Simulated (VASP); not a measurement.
**LuSb under changes of volume**

One of the cells (28.637 Å³/atom); the others are scaled copies at fixed shape and fractional positions:

```
Lu Sb
1.0
     0.00000    3.05946    3.05946
     3.05946    0.00000    3.05946
     3.05946    3.05946    0.00000
Lu Sb
1 1
Direct
  0.00000 0.00000 0.00000
  0.50000 0.50000 0.50000
```

The cell is a database's computed one.

```yaml
Program: VASP 6.6.1
Functional: PBE
Potentials_or_basis: VASP PAW PBE potentials, release 64 (Lu, Sb)
Cutoff: 520 eV
k_mesh: 8 × 8 × 8
Occupations: fermi-dirac, width 0.05 eV
Spin: no spin polarisation
```

```csv
volume (Å³/atom),energy over the lowest point (meV/atom),pressure (GPa)
26.391,30.44,5.2
26.953,?,?
27.514,5.15,2.0
28.637,0.00,-0.6
29.199,3.85,-1.7
29.760,11.44,-2.7
```

Q: What does the run at 26.953 Å³/atom give?

A: Energy over the lowest point 15.03 meV/atom; pressure 3.5 GPa.

Worked out: A Birch-Murnaghan fit of order 3 (a polynomial in V^(-2/3)) to the other rows has its minimum at 28.39 Å³/atom with B0 = V·E''(V) = 62 GPa and B' = 3.9. It gives 15.01 meV/atom at 26.953 Å³/atom, against the run's 15.03, and -dE/dV = 3.6 GPa, against 3.5.

Energies are extrapolated to zero smearing.

Run times: 6 timed runs behind this (PBE equation of state; inputs of 2 atoms) needed 49 to 95 s of wall time each (median 62 s), on one MPI rank of AMD EPYC 7R43 (Zen 3). Launch command: `mpirun -np 1 vasp_std > vasp.out`. The hosts were shared with other jobs.
